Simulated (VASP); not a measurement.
# Sc3Hg (Pm-3m) in VASP: further runs

Sc3Hg is run at these levels: PBEsol; tasks: single point, relaxation of cell and atoms.

Program: VASP 6.6.1. These are calculated values, not measurements. Logs are shortened: lines on timing, memory, paths and dates and some standing lists are left out, and cuts for length are marked.

**1. The cell of the first run**

Symmetry: Pm-3m, No. 221, cubic system. Conventional cell: a = 4.370 Å, b = 4.370 Å, c = 4.370 Å, α = 90.00°, β = 90.00°, γ = 90.00°. Within 4.1 Å of Sc (site symmetry 4/mmm) lie 8 Sc at 3.09 Å and 4 Hg at 3.09 Å. Within 4.1 Å of Hg (site symmetry m-3m) lie 12 Sc at 3.09 Å.

**2. Single point, PBEsol**

INCAR reads:

```
PREC = Accurate ; ENCUT = 520
EDIFF = 1E-6 ; ISMEAR = -1
SIGMA = 0.1 ; LREAL = False
LASPH = True ; NELM = 80
ALGO = Normal ; ISIF = 2
LWAVE = False ; LCHARG = True
GGA = PS ; LELF = True
LVHAR = True ; NBANDS = 30
```

KPOINTS reads:

```
regular mesh
0
Gamma
  6 6 6
```

POSCAR reads:

```
Sc3Hg
1.0
    4.3702715559      0.0000000000      0.0000000000
    0.0000000000      4.3702715559      0.0000000000
    0.0000000000      0.0000000000      4.3702715559
Sc Hg
3 1
Direct
    0.0000000000      0.5000000000      0.5000000000
    0.5000000000      0.0000000000      0.5000000000
    0.5000000000      0.5000000000      0.0000000000
    0.0000000000      0.0000000000      0.0000000000
```

Potentials or basis: VASP PAW PBE potentials, release 64 (Sc_sv, Hg).

Launch:

```
$ cat potpaw_PBE.64/Sc_sv/POTCAR potpaw_PBE.64/Hg/POTCAR > POTCAR
$ mpirun -np 1 vasp_std > vasp.out
```

OUTCAR:

```text
PREC = Accurate
   ENCUT = 520
   EDIFF = 1E-6
   ISMEAR = -1
   LREAL = False
   LASPH = True
   NELM = 80
   ISIF = 2
   GGA = PS

 ion  position               nearest neighbor table
   1  0.000  0.500  0.500-   2 3.09   3 3.09   4 3.09   3 3.09   4 3.09   2 3.09   4 3.09   4 3.09
                             2 3.09   3 3.09   3 3.09   2 3.09
   2  0.500  0.000  0.500-   1 3.09   3 3.09   4 3.09   3 3.09   4 3.09   1 3.09   3 3.09   3 3.09
                             1 3.09   4 3.09   4 3.09   1 3.09
   3  0.500  0.500  0.000-   1 3.09   2 3.09   4 3.09   1 3.09   2 3.09   2 3.09   4 3.09   2 3.09
                             1 3.09   4 3.09   1 3.09   4 3.09
   4  0.000  0.000  0.000-   1 3.09   2 3.09   3 3.09   1 3.09   2 3.09   1 3.09   3 3.09   1 3.09
                             2 3.09   3 3.09   2 3.09   3 3.09

  LATTYP: Found a simple cubic cell.
 ALAT       =     4.3702715559

  Lattice vectors:

 A1 = (   4.3702715559,   0.0000000000,   0.0000000000)
 A2 = (   0.0000000000,   4.3702715559,   0.0000000000)
 A3 = (   0.0000000000,   0.0000000000,   4.3702715559)

Analysis of symmetry for initial positions (statically):
=====================================================================
 Subroutine PRICEL returns:
 Original cell was already a primitive cell.

 Routine SETGRP: Setting up the symmetry group for a
 simple cubic supercell.

 Subroutine GETGRP returns: Found 48 space group operations
 (whereof 48 operations were pure point group operations)
 out of a pool of 48 trial point group operations.

The static configuration has the point symmetry O_h .

Analysis of symmetry for dynamics (positions and initial velocities):
=====================================================================
 Subroutine PRICEL returns:
 Original cell was already a primitive cell.

 Routine SETGRP: Setting up the symmetry group for a
 simple cubic supercell.

 Subroutine GETGRP returns: Found 48 space group operations
 (whereof 48 operations were pure point group operations)
 out of a pool of 48 trial point group operations.

The dynamic configuration has the point symmetry O_h .

 Subroutine INISYM returns: Found 48 space group operations
 (whereof 48 operations are pure point group operations),
 and found     1 'primitive' translations

----------------------------------------------------------------------------------------

                                     Primitive cell

  volume of cell :      83.4690

  direct lattice vectors                    reciprocal lattice vectors
     4.370271556  0.000000000  0.000000000     0.228818733  0.000000000  0.000000000
     0.000000000  4.370271556  0.000000000     0.000000000  0.228818733  0.000000000
     0.000000000  0.000000000  4.370271556     0.000000000  0.000000000  0.228818733

  length of vectors
     4.370271556  4.370271556  4.370271556     0.228818733  0.228818733  0.228818733

  position of ions in fractional coordinates (direct lattice)
     0.000000000  0.500000000  0.500000000
     0.500000000  0.000000000  0.500000000
     0.500000000  0.500000000  0.000000000
     0.000000000  0.000000000  0.000000000

  ion indices of the primitive-cell ions
   primitive index   ion index
                 1           1
                 2           2
                 3           3
                 4           4

----------------------------------------------------------------------------------------

 KPOINTS: regular mesh

Automatic generation of k-mesh.
 Grid dimensions read from file:
 generate k-points for:    6    6    6

 Generating k-lattice:

  Cartesian coordinates                     Fractional coordinates (reciprocal lattice)
     0.038136455  0.000000000  0.000000000     0.166666667  0.000000000  0.000000000
     0.000000000  0.038136455  0.000000000     0.000000000  0.166666667  0.000000000
     0.000000000  0.000000000  0.038136455     0.000000000  0.000000000  0.166666667

  Length of vectors
     0.038136455  0.038136455  0.038136455

  Shift w.r.t. Gamma in fractional coordinates (k-lattice)
     0.000000000  0.000000000  0.000000000

 Subroutine IBZKPT returns following result:
 ===========================================

 Found     20 irreducible k-points:

 Following reciprocal coordinates:
            Coordinates               Weight
  0.000000  0.000000  0.000000      1.000000
  0.166667  0.000000  0.000000      6.000000
  0.333333  0.000000  0.000000      6.000000
  0.500000  0.000000  0.000000      3.000000
  0.166667  0.166667  0.000000     12.000000
  0.333333  0.166667  0.000000     24.000000
[... 12 lines left out ...]
  0.500000  0.500000  0.333333      6.000000
  0.500000  0.500000  0.500000      1.000000
   k-points           NKPTS =     20   k-points in BZ     NKDIM =     20   number of bands    NBANDS=     30
   number of dos      NEDOS =    301   number of ions     NIONS =      4
   total plane-waves  NPLWV =  46656
   dimension x,y,z NGX =    36 NGY =   36 NGZ =   36
   dimension x,y,z NGXF=    72 NGYF=   72 NGZF=   72
   ions per type =               3   1
   NGX,Y,Z   is equivalent  to a cutoff of  13.69, 13.69, 13.69 a.u.
   NGXF,Y,Z  is equivalent  to a cutoff of  27.39, 27.39, 27.39 a.u.
 SYSTEM =  unknown system
   PREC   = accura    normal or accurate (medium, high low for compatibility)
   ISTART =      0    job   : 0-new  1-cont  2-samecut
   ICHARG =      2    charge: 1-file 2-atom 10-const
   ISPIN  =      1    spin polarized calculation?
   LNONCOLLINEAR =      F non collinear calculations
   LSORBIT =      F    spin-orbit coupling
   LASPH  =      T    aspherical Exc in radial PAW
   ENCUT  =  520.0 eV  38.22 Ry    6.18 a.u.   8.13  8.13  8.13*2*pi/ulx,y,z
   NELM   =     80;   NELMIN=  2; NELMDL= -5     # of ELM steps
   EDIFF  = 0.1E-05   stopping-criterion for ELM
   LREAL  =      F    real-space projection
   EDIFFG = 0.1E-04   stopping-criterion for IOM
   NSW    =      0    number of steps for IOM
   IBRION =     -1    ionic relax: 0-MD 1-quasi-New 2-CG
   NFREE  =      0    steps in history (QN), initial steepest desc. (CG)
   ISIF   =      2    stress and relaxation
   ISYM   =      2    0-nonsym 1-usesym 2-fastsym
   POTIM  = 0.5000    time-step for ionic-motion
   TEBEG  =    0.0;   TEEND  =   0.0 temperature during run
   PSTRESS=    0.0 pullay stress
   NELECT =      45.0000    total number of electrons
   NUPDOWN=      -1.0000    fix difference up-down
   EMIN   =  10.00;   EMAX   =-10.00  energy-range for DOS
   EFERMI =   0.00;   METHOD = LEGACY
   ISMEAR =    -1;   SIGMA  =   0.10  broadening in eV -4-tet -1-fermi 0-gaus
   EFERMI_NEDOS =   21; number of points for ismear=-14 and -15
   IALGO  =     38    algorithm
   IMIX   =      4    mixing-type and parameters
     AMIX     =   0.40;   BMIX     =  1.00
     AMIX_MAG =   1.60;   BMIX_MAG =  1.00
  volume/ion in A,a.u.               =      20.87       140.82
  Fermi-wavevector in a.u.,A,eV,Ry     =   1.332408  2.517886 24.154575  1.775311
  Thomas-Fermi vector in A             =   2.461345
   LORBIT       =      0    0 simple, 1 ext, 2 COOP (PROOUT), +10 PAW based schemes
   GGA     = PS    functional components
   LHFCALC =     F    Hartree Fock is set to
   AEXX    =    0.0000 exact exchange contribution
   IVDW    =     0    specifies the selected vdW correction
   LEPSILON=     F    determine dielectric tensor
   LRPA    =     F    only Hartree local field effects (RPA)
 non-spin polarized calculation
  energy-cutoff  :      520.00
  volume of cell :       83.47
 maximum number of plane-waves:      2301
 NGX is ok and might be reduce to    36
   NGX = 17   NGY = 17   NGZ = 17

 number of electron      44.9999997 magnetization

 Free energy of the ion-electron system (eV)
  ---------------------------------------------------
  ext. energy  EPLUGINS =         0.00000000
  ---------------------------------------------------
  free energy    TOTEN  =       -21.59805005 eV

  energy without entropy =      -21.41136733  energy(sigma->0) =      -21.50470869

 E-fermi :   4.5358     XC(G=0): -10.9553

 val. band max:        4.5235868041   @ k =   0.5000   0.1667   0.0000
 cond. band min:       4.5660980312   @ k =   0.5000   0.1667   0.1667
 fundamental gap:      0.0425112271
 Fermi energy:         4.5358281384

 k-point     1 :       0.0000    0.0000    0.0000
  band No.  band energies     occupation
      1     -44.7161      2.00000
      2     -44.5969      2.00000
      3     -44.5969      2.00000
      4     -23.6350      2.00000
      5     -23.6350      2.00000
      6     -23.6350      2.00000
[... 22 lines left out ...]
     29       7.3284      0.00000
     30       7.3284      0.00000

 k-point     2 :       0.1667    0.0000    0.0000
  band No.  band energies     occupation
      1     -44.7090      2.00000
      2     -44.6039      2.00000
      3     -44.5968      2.00000
      4     -23.6179      2.00000
      5     -23.6179      2.00000
      6     -23.6089      2.00000
[... 22 lines left out ...]
     29       7.5974      0.00000
     30       7.5995      0.00000

 k-point     3 :       0.3333    0.0000    0.0000
  band No.  band energies     occupation
      1     -44.6908      2.00000
      2     -44.6220      2.00000
      3     -44.5966      2.00000
      4     -23.5769      2.00000
      5     -23.5769      2.00000
      6     -23.5358      2.00000
[... 22 lines left out ...]
     29       7.0861      0.00000
     30       7.3171      0.00000

 k-point     4 :       0.5000    0.0000    0.0000
  band No.  band energies     occupation
      1     -44.6761      2.00000
      2     -44.6365      2.00000
      3     -44.5965      2.00000
      4     -23.5500      2.00000
      5     -23.5500      2.00000
      6     -23.4488      2.00000
[... 484 lines left out ...]
     29       7.2778      0.00000
     30       7.3242      0.00000

 k-point    19 :       0.5000    0.5000    0.3333
  band No.  band energies     occupation
      1     -44.6358      2.00000
      2     -44.6358      2.00000
      3     -44.6358      2.00000
      4     -23.7592      2.00000
      5     -23.5989      2.00000
      6     -23.5706      2.00000
[... 22 lines left out ...]
     29       7.2412      0.00000
     30       7.2527      0.00000

 k-point    20 :       0.5000    0.5000    0.5000
  band No.  band energies     occupation
      1     -44.6357      2.00000
      2     -44.6357      2.00000
      3     -44.6357      2.00000
      4     -23.7937      2.00000
      5     -23.5975      2.00000
      6     -23.5975      2.00000
[... 22 lines left out ...]
     29       7.1506      0.00000
     30       7.1506      0.00000

------------------------ aborting loop because EDIFF is reached ----------------------------------------

  FORCE on cell =-STRESS in cart. coord.  units (eV):
  Direction    XX          YY          ZZ          XY          YZ          ZX
  --------------------------------------------------------------------------------------
  -------------------------------------------------------------------------------------
  Total        1.0881241      1.0881241      1.0881241     -0.0000000     -0.0000000      0.0000000
  in kB       20.8864070     20.8864070     20.8864070     -0.0000000     -0.0000000      0.0000000
  external PRESSURE =      20.8864070 kB  Pullay stress =       0.0000000 kB

 VOLUME and BASIS-vectors are now :
 -----------------------------------------------------------------------------
  energy-cutoff  :      520.00
  volume of cell :       83.47
      direct lattice vectors                 reciprocal lattice vectors
     4.370271556  0.000000000  0.000000000     0.228818733  0.000000000  0.000000000
     0.000000000  4.370271556  0.000000000     0.000000000  0.228818733  0.000000000
     0.000000000  0.000000000  4.370271556     0.000000000  0.000000000  0.228818733

 POSITION                                       TOTAL-FORCE (eV/Angst)
 -----------------------------------------------------------------------------------
      0.00000      2.18514      2.18514         0.000000      0.000000      0.000000
      2.18514      0.00000      2.18514         0.000000      0.000000      0.000000
      2.18514      2.18514      0.00000         0.000000      0.000000      0.000000
      0.00000      0.00000      0.00000         0.000000      0.000000      0.000000
 -----------------------------------------------------------------------------------
    total drift:                                0.000000      0.000000      0.000000

  FREE ENERGIE OF THE ION-ELECTRON SYSTEM (eV)
  ---------------------------------------------------
  free  energy   TOTEN  =       -21.5980500457 eV

  energy  without entropy=      -21.4113673280  energy(sigma->0) =      -21.50470869
```

It took 36 s on 1 thread of AMD EPYC 9R45 (Zen 5), shared host; peak memory 0.19 GiB.

What came out:

- Free energy: -21.5981 eV
- Pressure: 2.1 GPa
- Band gap on the k mesh: zero (an odd number of electrons rules out a gap without spin polarisation)

Levels at points of the mesh, in eV from the Fermi level:
```
           k point  band 18  band 19  band 20  band 21  band 22  band 23  band 24  band 25  band 26  band 27
(0.00, 0.00, 0.00)    -7.27    -2.71    -0.13    -0.13    -0.13    -0.04    -0.04     1.42     1.42     1.42
(0.50, 0.00, 0.00)    -5.80    -3.94    -1.36    -0.52    -0.52    -0.05     1.03     1.13     1.13     1.54
(0.50, 0.50, 0.00)    -5.13    -2.55    -2.55    -1.23    -0.60     0.10     0.39     0.39     1.42     1.42
(0.50, 0.50, 0.50)    -5.27    -0.97    -0.97    -0.97    -0.56    -0.56    -0.56     0.46     1.33     1.33
```

Caveat: the PAW data sets were made with another functional, which shifts forces and pressure a little; spin-orbit coupling is left out, which moves the levels of the heavy elements.

(Part 1 of 2 ends here.)

The gap in the log of VASP goes by the Fermi energy; the results here count the filled bands.